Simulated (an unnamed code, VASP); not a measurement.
## SnS2 (Berndtite-2T): VASP beside the unnamed code

Wanted: the spread between two codes on one cell, functional and k mesh. The cell is taken from a series of runs on this material, whose earlier steps may have relaxed, scaled, displaced or heated it; both programs get it as it stands.

Program: the unnamed code. Level of theory: plane waves, with VASP 6.6.1 beside it; PBEsol with D3(BJ). Results are calculated unless marked as measured.

In doubt: the program warns that the response may not be converged on this k-mesh, which bears on the force constants and all frequencies.

### Step 1. Set-up

Symmetry: P-3m1, No. 164, trigonal system. Conventional cell: a = 3.594 Å, b = 3.594 Å, c = 5.334 Å, α = 90.00°, β = 90.00°, γ = 120.00°. Nearest to S lie 3 Sn at 2.54 Å. Nearest to Sn lie 6 S at 2.54 Å. Farther neighbours and most contacts between anions are not listed.

### Step 2. The unnamed code: zone-centre phonons, PBEsol with D3(BJ)

The unnamed code runs on its PAW soft_1 files.

Second derivatives magnify differences that forces hide, and they need a tight electronic threshold.

Input file input.yaml:

```yaml
crystal:
  lattice:
    - [3.5937967869, 0.0, 0.0]
    - [-1.7968983935, 3.1123193134, 0.0]
    - [0.0, 0.0, 5.3335936919]
  atoms:
    - { symbol: S, position: [0.3333333333, 0.6666666667, 0.2759525984] }
    - { symbol: S, position: [0.6666666667, 0.3333333333, 0.7240474016] }
    - { symbol: Sn, position: [0.0, 0.0, 0.0] }
kpoints:
  mp_grid: { grid: [12, 12, 8] }
hamiltonian:
  xc: pbesol
  dispersion: d3bj
  pseudopotentials: { kind: paw, paw: { folder: soft_1 }, xc_functional: pbe }
scf:
  occupations: { method: fixed }
output:
  eigenvalues: true
phonons:
  method: dfpt
  dielectric: true
  rigid_motions: translations
```

On the command line:

```console
$ dft run input.yaml --threads 4 --pin off --max-ram 10240MiB --backend cpu --events-out ev --progress --plain --runs-dir out
```

Numbers of over 12 decimals in the logs are rounded to 6 here.

The log of the run:

```text
Engine: dft, x86_64-unknown-linux-gnu
Pseudopotentials: kind: paw
Pseudopotential: S, paw, valence charge 6, recommended cutoff 420 eV (normal), soft_1/S.paw
Pseudopotential: Sn, paw, valence charge 14, recommended cutoff 420 eV (normal), soft_1/Sn.paw
Functional definition: PBEsol
  exchange = pbesol_x
  correlation = pbesol_c
Crystal: 3 atoms, lattice volume = 59.656 Å³
Basis set: ecut = 420 eV, 1145 PW (Γ), exchange–correlation on 50×50×72 points (8 copies of the dense FFT grid, shifted against one another)
Bands: 17, of which v1, the nominal top of the filled ones, is band 13 counted from 1 (12 counted from 0)
Symmetry: 12 space group operations
k-points: 320 of 1152 (irreducible under 2 space group operations, time reversal used)
Non-local potential: S, projectors of the file, l = 0: 2, l = 1: 2, l = 2: 1
Non-local potential: Sn, projectors of the file, l = 0: 2, l = 1: 2, l = 2: 2, l = 3: 1
PAW form: soft (Blöchl's): semilocal exchange-correlation on the pseudo side does not see the compensation charge
PAW frozen core: S, regenerated for the run's functional, and the local potential with it (the file was generated under x = pbe(κ = 0.804, μ = 0.219515), c = pbe(β = 0.066725))
PAW frozen core: Sn, regenerated for the run's functional, and the local potential with it (the file was generated under x = pbe(κ = 0.804, μ = 0.219515), c = pbe(β = 0.066725))
PAW one-centre angular grid: S, 110 points (default); XC on 64 Gauss nodes
PAW one-centre angular grid: Sn, 590 points (default); XC on 64 Gauss nodes
Initial density: superposition of atomic densities (chi_scale 0.1, normalization cell, long waves kept (reshape's long-wave potential 0.05 eV rms))
Initial wavefunctions: pseudopotential atomic-orbital guess
Functional: x = pbesol(κ = 0.804, μ = 0.123457), c = pbesol(β = 0.046)
SCF iter   1: F=—  HF=-7721.980436 eV  |F-HF|=—  |Δ(HF+E_count)|=         —  Δρ=3.33e-2  dr2=8.25e-1  ethr=3.10e-3  ⟨swp⟩=5.0  Hψ=26953  notcnv=0  defer=592
preconditioner: auto → Resta (q_TF=auto, 2.376 Å⁻¹)  ε∞=3.3  [insulator: Δε(μ)=0.819 eV  Ē_g=16.339 eV  n_scr=22 (ndim 8)  ℏωp=24.5 eV  f_vac=0.000  ε∞_Penn≈3.3]
SCF iter   2: F=—  HF=-7721.782186 eV  |F-HF|=—  |Δ(HF+E_count)|=   1.98e-1  Δρ=1.72e-2  dr2=1.71e-1  ethr=3.10e-3  ⟨swp⟩=2.0  Hψ=8587  notcnv=0  defer=613
SCF iter   3: F=—  HF=-7721.748271 eV  |F-HF|=—  |Δ(HF+E_count)|=   3.39e-2  Δρ=3.50e-3  dr2=4.95e-3  ethr=6.57e-4  ⟨swp⟩=2.0  Hψ=7740  notcnv=0  defer=630
SCF iter   4: F=—  HF=-7721.748966 eV  |F-HF|=—  |Δ(HF+E_count)|=   6.95e-4  Δρ=8.78e-4  dr2=6.13e-4  ethr=1.90e-5  ⟨swp⟩=2.1  Hψ=10273  notcnv=0  defer=635
SCF iter   5: F=—  HF=-7721.748843 eV  |F-HF|=—  |Δ(HF+E_count)|=   1.23e-4  Δρ=2.72e-4  dr2=6.86e-5  ethr=2.36e-6  ⟨swp⟩=2.0  Hψ=10245  notcnv=0  defer=635
SCF iter   6: F=—  HF=-7721.748876 eV  |F-HF|=—  |Δ(HF+E_count)|=   3.32e-5  Δρ=1.63e-4  dr2=3.36e-5  ethr=2.64e-7  ⟨swp⟩=3.0  Hψ=11454  notcnv=0  defer=627
SCF iter   7: F=—  HF=-7721.748866 eV  |F-HF|=—  |Δ(HF+E_count)|=   9.85e-6  Δρ=5.29e-5  dr2=3.05e-6  ethr=1.29e-7  ⟨swp⟩=2.1  Hψ=6837  notcnv=0  defer=360
SCF iter   8: F=—  HF=-7721.748867 eV  |F-HF|=—  |Δ(HF+E_count)|=   4.30e-7  Δρ=4.93e-6  dr2=1.76e-8  ethr=1.17e-8  ⟨swp⟩=2.0  Hψ=7317  notcnv=0  defer=38
SCF iter   9: F=—  HF=-7721.748867 eV  |F-HF|=—  |Δ(HF+E_count)|=   1.70e-7  Δρ=1.14e-6  dr2=1.46e-9  ethr=6.76e-11  ⟨swp⟩=3.1  Hψ=11516  notcnv=0
SCF iter  10: F=-7721.748867 eV  HF=-7721.748867 eV  |F-HF|=2.73e-12  |Δ(HF+E_count)|=  8.81e-10  Δρ=2.26e-7  dr2=3.09e-11  ethr=1.00e-12  ⟨swp⟩=8.8  Hψ=40707  notcnv=0
SCF 1 converged in 10 iterations: F = -7721.748867 eV  dr2 = 3.09e-11
  greatest PAW one-centre occupation: 0.994 electrons in one spin orbital (limit 2), on the Sn atom at site 2 (counted from 0), in its partial waves of l = 2
DFPT response loops at Γ: preconditioner auto → Resta (q_TF=auto, 2.376 Å⁻¹)  ε∞=9.0 (no band partly filled); β = 1.00, the filter's whole step (`scf.mixing.beta` (0.50) is not read by the response loops at its default; to damp them type it under 1.00, their step now; it binds the ground state too); Broyden in place of MSR1
── the response to a field inside a basis, on 12×12×8 k-points: an SCF that follows is theirs, and a resumed run solves both again ──
Bands: 14, of which v1, the nominal top of the filled ones, is band 13 counted from 1 (12 counted from 0)
k-points: 312 of 1152 (irreducible under 4 space group operations)
Initial density: handed on by an earlier stage of this run
Initial wavefunctions: pseudopotential atomic-orbital guess (no wavefunctions were taken with the density)
Eigensolver: Dense (312 Hₖ)
SCF iter   1: F=—  HF=-7721.740300 eV  |F-HF|=—  |Δ(HF+E_count)|=         —  Δρ=1.18e-4  dr2=1.20e-6  ethr=1.00e-1
preconditioner: auto → Resta (q_TF=auto, 2.376 Å⁻¹)  ε∞=4.2  [insulator: Δε(μ)=0.756 eV  Ē_g=13.654 eV  n_scr=22 (ndim 8)  ℏωp=24.5 eV  f_vac=0.003  ε∞_Penn≈4.2]
SCF iter   2: F=—  HF=-7721.740303 eV  |F-HF|=—  |Δ(HF+E_count)|=   2.28e-6  Δρ=6.22e-5  dr2=3.72e-7  ethr=4.61e-9
SCF iter   3: F=-7721.740303 eV  HF=-7721.740303 eV  |F-HF|=7.27e-10  |Δ(HF+E_count)|=   9.19e-7  Δρ=4.86e-6  dr2=9.92e-9  ethr=1.43e-9
SCF 1 converged in 3 iterations: F = -7721.740303 eV  dr2 = 9.92e-9
DFPT response loops at Γ: preconditioner auto → Resta (q_TF=auto, 2.376 Å⁻¹)  ε∞=8.9 (no band partly filled); β = 1.00, the filter's whole step (`scf.mixing.beta` (0.50) is not read by the response loops at its default; to damp them type it under 1.00, their step now; it binds the ground state too); Broyden in place of MSR1
WARN: field response: ε∞ stands inside a basis, on 12×12×8 points; the force constants stand on the 12×12×8 k-mesh, whose period is 12.14 times the interband length at k = (0.0000, 0.0000, 0.0000), direct gap 1.474 eV, under 14: take them and everything formed from them as unconverged, and compare with a denser kpoints.mp_grid
SCF converged after 10 iterations
Free energy (F): -7721.748867 eV
Harris-Foulkes:  -7721.748867 eV  (|F-HF|=2.73e-12)
Internal energy: -7721.748867 eV  (E = F + TS)
E sigma→0 (E₀):  -7721.748867 eV
Fermi energy:    8.928615 eV
--- Per-component energies (eV) ---
  E_band       = -74.653051
  E_kinetic    = 382.361047
  E_local      = -1467.251945  (includes V_loc(G=0)·N_el)
  E_nonlocal   = 217.350023
  E_hartree    = 692.935111
  E_xc         = -301.264420
  E_vxc        = -246.512431  (∫ρ·V_xc dr)
  E_paw        = -5483.058302  (= ΣΔE_a)
  E_vpaw       = -346.470134  (= ΣTr[D̂ρ^β])
  E_aug_tail   = 0.000296  (compensation charges beyond the density's cutoff)
  E_ewald      = -1762.248981
  E_disp       = -0.980435  (pairwise vdW)
  E_core_change = 0.408738  (= ΣΔE_core)
  E_smearing   = -0.000000  (= −TS)
  E_closure    = 0.000000  (closes the sum)
  Σ components = -7721.748867   (vs F -7721.748867, Δ=0.00e0)
--- Band table (eV; the first three rows and the last of 320) ---
  k-point 0: bands = [... 9 lower, 7.7101, 7.7658, 7.7658, 8.8999, 10.3735, 11.8388, 13.9304, 13.9304]
  k-point 1: bands = [... 9 lower, 7.6060, 7.8920, 7.8920, 8.3734, 10.7644, 11.8824, 13.8205, 13.8205]
  k-point 2: bands = [... 9 lower, 7.5119, 7.5119, 8.0409, 8.0409, 11.3458, 11.9882, 13.5766, 13.5766]
  k-point 319: bands = [... 9 lower, 4.2774, 5.0305, 8.0296, 8.1761, 11.4256, 13.5794, 14.0444, 14.9765]
--- Phonons (Γ-DFPT): 4 representative perturbations + reference, on 320 of 1152 k-points (Σ response iterations 12) ---
  k mesh reduced under 2 symmetry operations, with k and −k counted as one. Each operation leaves every solved perturbation unchanged. A smaller set is not considered because the run solves the response to a homogeneous field
  ASR residual: 9.146e-5 → 0.000e0 eV/Å²; symmetrization residual: 4.828e-6 eV/Å²
  pairwise dispersion correction: d3bj (s6 = 1.0, s8 = 2.9491, a1 = 0.4466, a2_bohr = 6.1742), with the weights of each atom's references fixed at the reference crystal's, and the forces and stress that the weights' published response gives there kept as a pressure on the atom's counted neighbours (hamiltonian.dispersion)
  ASR residual per site (eV/Å²): 7.36e-5 7.36e-5 9.15e-5
  Γ frequencies (cm⁻¹): 0.00 0.00 0.00 218.81 218.81 240.53 240.53 324.71 342.24
  ε∞ (high-frequency dielectric tensor):
       10.527065     0.000000     0.000000
       -0.000000    10.527065    -0.000000
        0.000000    -0.000000    10.947953
  ε⁰ (static dielectric tensor: ions relaxed, cell fixed):
       20.862644     0.000000     0.000000
        0.000000    20.862644    -0.000000
        0.000000    -0.000000    12.228571
  ε⁰ − ε∞ (ionic part):
       10.335579     0.000000     0.000000
        0.000000    10.335579    -0.000000
        0.000000    -0.000000     1.280618
  softest optical mode at Γ: 218.81 cm⁻¹; the repairs (sum rule, projections) moved no ω² at Γ by more than (1.00 cm⁻¹)²
  Born effective charges Z* (e; rows j = field, columns β = displacement):
    site 0:
        -2.49888   -0.00000   -0.00000
         0.00000   -2.49888    0.00000
        -0.00000    0.00000   -1.37577
    site 1:
        -2.49888   -0.00000    0.00000
         0.00000   -2.49888    0.00000
        -0.00000    0.00000   -1.37577
    site 2:
         4.99775    0.00000    0.00000
        -0.00000    4.99775   -0.00000
         0.00000   -0.00000    2.75153
  Z* charge neutrality: 1.788e-3 e pre-enforcement
  solved inside a basis spanned on kpoints, on 12×12×8 k-points, its susceptibility summed on 20×20×12: ε∞ is read to err by 3.7e-2, Z* by 2.2e-2 e (field_mesh: kpoints solves on kpoints); Z* is corrected for what the basis lacks
  optical modes at Γ without the LO–TO term, one row a degenerate level:
      ω (cm⁻¹)  modes    IR ((D/Å)²/amu)
        218.81      2            27.6827
        240.53      2             0.0000
        324.71      1             0.0000
        342.24      1             4.1954
  optical modes at Γ + LO–TO along q̂ = [1.0000, 0.0000, 0.0000]:
      ω (cm⁻¹)  modes    IR ((D/Å)²/amu)
        218.81      1            13.8413
        240.53      2             0.0000
[...]
optical modes at Γ + LO–TO along q̂ = [0.0000, 1.0000, 0.0000]:
      ω (cm⁻¹)  modes    IR ((D/Å)²/amu)
[...]
240.53      2             0.0000
        308.04      1            13.8413
        324.71      1             0.0000
        342.24      1             4.1954
  optical modes at Γ + LO–TO along q̂ = [0.0000, 0.0000, 1.0000]:
      ω (cm⁻¹)  modes    IR ((D/Å)²/amu)
        218.81      2            27.6827
        240.53      2             0.0000
        324.71      1             0.0000
        361.70      1             4.1954
```

Elapsed: 3.4 min, on 4 threads of AMD EPYC (Zen 3), shared host; peak memory 1.9 GiB.

(Continued in part 2 of 2.)

[Lines on the potential files, build, host, timing and source positions are cut from VASP's logs without a mark.]

[Logs are printed without paths, hosts, clocks, repeated set-up lines and the standing remarks that a program may print on its own settings, such as how far it seeks lower states.]

[Hosts, paths, dates, database ids (printed as entryN), source tags and the programs' standing remarks are cut or masked in the printed files.]

[VASP runs that did not converge can be left out without a line of their own.]
